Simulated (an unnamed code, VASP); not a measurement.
# Cross-check of AlRu between VASP and the unnamed code, part 2 of 2

Wanted: the spread between two codes on one cell, functional and k mesh. The cell is taken from a series of runs on this material, whose earlier steps may have relaxed, scaled, displaced or heated it; both programs get it as it stands.

VASP 6.6.1 and the unnamed code.

So far: The structure; VASP: zone-centre phonons, LDA.

## (3) the unnamed code: zone-centre phonons, LDA

Level of this step: the unnamed code beside VASP: Kohn-Sham DFT, plane waves, LDA (unnamed code).

The unnamed code runs on its PAW soft_1 files.

The same cell, functional (in two slightly different forms), mesh and smearing now go to the unnamed code, which takes its cutoff from its data sets.

input.yaml

```yaml
crystal:
  lattice:
    - [3.0053668172, 0.0664170797, 0.0]
    - [0.0664170797, 3.0053668172, 0.0]
    - [0.0, 0.0, 2.9100246247]
  atoms:
    - { symbol: Al, position: [0.0, 0.0, 0.0] }
    - { symbol: Ru, position: [0.5, 0.5, 0.5] }
kpoints:
  mp_grid: { grid: [16, 16, 16] }
hamiltonian:
  xc: lda
  pseudopotentials: { kind: paw, paw: { folder: soft_1 }, xc_functional: pbe }
scf:
  occupations: { method: methfessel_paxton, width: 0.2 }
output:
  eigenvalues: true
phonons:
  method: dfpt
```

Command:

```bash
dft run input.yaml --threads 4 --pin off --max-ram 10240MiB --backend cpu --events-out ev --progress --plain --runs-dir out
```

Numbers of over 12 decimals in the logs are rounded to 6 here.

The program printed:

```text
zone centre: on kpoints.mp_grid the ground state, and the responses unless they are solved on pairs of k-points, stand on 1170 of the mesh's 4096 k-points, reduced under 4 symmetry operations, with k and −k counted as one. Each operation leaves every solved displacement unchanged or reverses it
Engine: dft, aarch64-unknown-linux-gnu
Pseudopotentials: kind: paw
Pseudopotential: Al, paw, valence charge 3, recommended cutoff 420 eV (normal), soft_1/Al.paw
Pseudopotential: Ru, paw, valence charge 16, recommended cutoff 420 eV (normal), soft_1/Ru.paw
Functional definition: SPW92
  exchange = slater_x
  correlation = pw_c
Crystal: 2 atoms, lattice volume = 26.271 Å³
Basis set: ecut = 420 eV, 497 PW (Γ), exchange–correlation on 48×48×40 points (8 copies of the dense FFT grid, shifted against one another)
Bands: 14, of which v1, the nominal top of the filled ones, is band 10 counted from 1 (9 counted from 0)
Symmetry: 8 space group operations
k-points: 1170 of 4096 (irreducible under 4 space group operations)
Non-local potential: Al, projectors of the file, l = 0: 2, l = 1: 2, l = 2: 1
Non-local potential: Ru, projectors of the file, l = 0: 3, l = 1: 2, l = 2: 2, l = 3: 1
PAW form: soft (Blöchl's): semilocal exchange-correlation on the pseudo side does not see the compensation charge
PAW frozen core: Al, regenerated for the run's functional, and the local potential with it (the file was generated under x = pbe(κ = 0.804, μ = 0.219515), c = pbe(β = 0.066725))
PAW frozen core: Ru, regenerated for the run's functional, and the local potential with it (the file was generated under x = pbe(κ = 0.804, μ = 0.219515), c = pbe(β = 0.066725))
PAW one-centre angular grid: Al, 110 points (default); XC on 64 Gauss nodes
PAW one-centre angular grid: Ru, 590 points (default); XC on 64 Gauss nodes
Initial density: superposition of atomic densities (chi_scale 0.1, normalization cell, long waves kept (reshape's long-wave potential 0.00 eV rms))
Initial wavefunctions: pseudopotential atomic-orbital guess
Functional: x = slater, c = lda
SCF iter   1: F=—  HF=-6273.510464 eV  |F-HF|=—  |Δ(HF+E_count)|=         —  Δρ=1.16e-1  dr2=4.19e0  ethr=3.10e-3  ⟨swp⟩=4.7  Hψ=78939  notcnv=0
preconditioner: auto → none  [metal: Δε(μ)=0.001 eV  Ē_g=8.887 eV  σ=0.200 eV  W_gap=0.01  n_scr=6 (ndim 8)  ℏωp=24.0 eV  f_vac=0.000  D(μ)=1.41/eV (n_scr^D=18)  sad-step TF]
SCF iter   2: F=—  HF=-6272.822090 eV  |F-HF|=—  |Δ(HF+E_count)|=   6.88e-1  S|Δr|=    0.00e0  Δρ=6.86e-2  dr2=1.53e0  ethr=3.10e-3  ⟨swp⟩=2.9  Hψ=37161  notcnv=0  defer=76
SCF iter   3: F=—  HF=-6272.460970 eV  |F-HF|=—  |Δ(HF+E_count)|=   3.61e-1  S|Δr|=    0.00e0  Δρ=4.07e-3  dr2=4.60e-3  ethr=3.10e-3  ⟨swp⟩=2.0  Hψ=26937  notcnv=0  defer=76
SCF iter   4: F=—  HF=-6272.460463 eV  |F-HF|=—  |Δ(HF+E_count)|=   5.07e-4  S|Δr|=    0.00e0  Δρ=5.83e-4  dr2=2.78e-5  ethr=2.42e-5  ⟨swp⟩=1.2  Hψ=26000  notcnv=0  defer=76
SCF iter   5: F=—  HF=-6272.460471 eV  |F-HF|=—  |Δ(HF+E_count)|=   8.34e-6  S|Δr|=    0.00e0  Δρ=1.91e-4  dr2=4.77e-6  ethr=1.46e-7  ⟨swp⟩=2.1  Hψ=26476  notcnv=0  defer=76
SCF iter   6: F=—  HF=-6272.460469 eV  |F-HF|=—  |Δ(HF+E_count)|=   2.31e-6  S|Δr|=    0.00e0  Δρ=2.39e-5  dr2=3.86e-8  ethr=2.51e-8  ⟨swp⟩=2.5  Hψ=27549  notcnv=0  defer=76
SCF iter   7: F=—  HF=-6272.460471 eV  |F-HF|=—  |Δ(HF+E_count)|=   1.51e-6  S|Δr|=    0.00e0  Δρ=4.16e-6  dr2=3.35e-9  ethr=2.03e-10  ⟨swp⟩=2.6  Hψ=28641  notcnv=0  defer=76
SCF iter   8: F=—  HF=-6272.460471 eV  |F-HF|=—  |Δ(HF+E_count)|=   1.19e-9  S|Δr|=    0.00e0  Δρ=8.77e-7  dr2=1.39e-10  ethr=1.76e-11  ⟨swp⟩=2.0  Hψ=25185  notcnv=0  defer=76
SCF iter   9: F=-6272.460471 eV  HF=-6272.460471 eV  |F-HF|=1.82e-12  |Δ(HF+E_count)|=  5.64e-11  S|Δr|=    0.00e0  Δρ=1.22e-7  dr2=3.18e-12  ethr=1.00e-12  ⟨swp⟩=5.4  Hψ=63853  notcnv=0
SCF 1 converged in 9 iterations: F = -6272.460471 eV  dr2 = 3.18e-12
  greatest PAW one-centre occupation: 1.000 electrons in one spin orbital (limit 2), on the Ru atom at site 1 (counted from 0), in its partial waves of l = 0
DFPT response loops at Γ: preconditioner auto → Kerker (q_TF=auto, 2.585 Å⁻¹) (partly filled bands, converged f_vac=0.000); β = 1.00, the filter's whole step (`scf.mixing.beta` (0.50) is not read by the response loops under this deck's `scf.mixing.preconditioner`; to damp them name `kerker` or `kerker_dos`, under which they read `scf.mixing.beta`, and type it under 1.00, their step now; both keys bind the ground state too); Broyden in place of MSR1
SCF converged after 9 iterations
Stability not checked: this state was not tested for a lower state beside it, because cold or Methfessel-Paxton smearing, or corrected tetrahedra, fill the levels in a way that the test cannot read (fill_not_monotonic; see scf.lower_state_search)
Free energy (F): -6272.460471 eV
Harris-Foulkes:  -6272.460471 eV  (|F-HF|=1.82e-12)
Internal energy: -6272.459178 eV  (E = F + TS)
E sigma→0 (E₀):  -6272.460147 eV
Entropy (-TS):   -0.001293 eV (-0.646 meV/atom)
Fermi energy:    16.106093 eV
--- Per-component energies (eV) ---
  E_band       = -120.164799
  E_kinetic    = 489.244583
  E_local      = -1800.353701  (includes V_loc(G=0)·N_el)
  E_nonlocal   = 431.809769
  E_hartree    = 650.879178
  E_xc         = -208.661613
  E_vxc        = -246.864943  (∫ρ·V_xc dr)
  E_paw        = -3829.011376  (= ΣΔE_a)
  E_vpaw       = -295.759382  (= ΣTr[D̂ρ^β])
  E_aug_tail   = 0.000588  (compensation charges beyond the density's cutoff)
  E_ewald      = -2006.994008
  E_core_change = 0.627401  (= ΣΔE_core)
  E_smearing   = -0.001293  (= −TS)
  E_closure    = -0.000000  (closes the sum)
  Σ components = -6272.460471   (vs F -6272.460471, Δ=0.00e0)
--- Band table (eV; the first three rows and the last of 1170) ---
  k-point 0: bands = [... 6 lower, 12.4038, 16.1199, 16.2542, 16.4556, 21.8578, 21.9267, 22.8787, 27.1009]
  k-point 1: bands = [... 6 lower, 12.4335, 16.1315, 16.1350, 16.3457, 22.0343, 22.0828, 22.4386, 27.0983]
  k-point 2: bands = [... 6 lower, 12.5326, 15.8260, 16.0583, 16.1647, 21.4798, 22.5102, 22.5146, 26.6218]
  k-point 1169: bands = [... 6 lower, 11.4145, 17.6165, 17.8574, 18.6257, 19.8431, 20.4693, 20.5498, 24.4912]
--- Phonons (Γ-DFPT): 4 representative perturbations + reference, on 1170 of 4096 k-points (Σ response iterations 12) ---
  k mesh reduced under 4 symmetry operations, with k and −k counted as one. Each operation leaves every solved displacement unchanged or reverses it
  ASR residual: 1.484e-4 → 0.000e0 eV/Å²; symmetrization residual: 1.816e-6 eV/Å²
  ASR residual per site (eV/Å²): 2.52e-5 1.48e-4
  Γ frequencies (cm⁻¹): 0.00 0.00 0.00 282.00 309.61 345.72
  non-analytic LO–TO correction: not included (Born effective charges unavailable; polar crystals: no LO–TO splitting at Γ)
```

The job ended after 41 s (4 threads of Arm Neoverse V1, shared host; peak memory 1.3 GiB).

The column dr2 measures how far the density is from self-consistency, as an energy; F and HF (Harris–Foulkes) agree once it is small.

## (4) Differences

Known differences besides the potentials themselves: the two LDA forms differ slightly; the data sets hold 19 valence electrons in the unnamed code (on its PAW soft_1 files) and 17 in VASP; the cutoff is 420 eV in the unnamed code and 500 eV in VASP; VASP's log shows a relativistic correction to its local exchange, the unnamed code's none. Total energies have different zeros and are not compared.

Compared:

```
             quantity  unnamed  VASP  difference
optical mode 1 (cm⁻¹)   282.0  284.5     -0.88 %
optical mode 2 (cm⁻¹)   309.6  312.2     -0.84 %
optical mode 3 (cm⁻¹)   345.7  348.8     -0.89 %
```

Modes are paired by rising frequency, not by their patterns, so a pair may set unlike modes beside each other; they are those without the splitting of longitudinal modes.

## (5) Outcome

```yaml
r_m_s_difference_of_the_optical_zone_centre_modes_each_program_s_sorted_by_frequency_zone_centre_phonons_lda: 2.8 cm⁻¹
difference_in_optical_mode_3_zone_centre_phonons_lda: -0.9 %
```

What this shows: The r.m.s. difference of the optical zone-centre modes, each program's sorted by frequency is 2.8 cm⁻¹ (zone-centre phonons, LDA). The data sets hold unlike numbers of valence electrons (19 in the unnamed code and 17 in VASP), so part of the differences may come from the potentials. Among the rows given in per cent, the largest difference of the zone-centre phonons, LDA pair is in optical mode 3, -0.9 %. How closely two codes agree says nothing of how well the functional describes the real material.

[Lines on the potential files, build, host, timing and source positions are cut from VASP's logs without a mark.]

[Logs are printed without paths, hosts, clocks, repeated set-up lines and the standing remarks that a program may print on its own settings, such as how far it seeks lower states.]

[Hosts, paths, dates, database ids (printed as entryN), source tags and the programs' standing remarks are cut or masked in the printed files.]

[VASP runs that did not converge can be left out without a line of their own.]
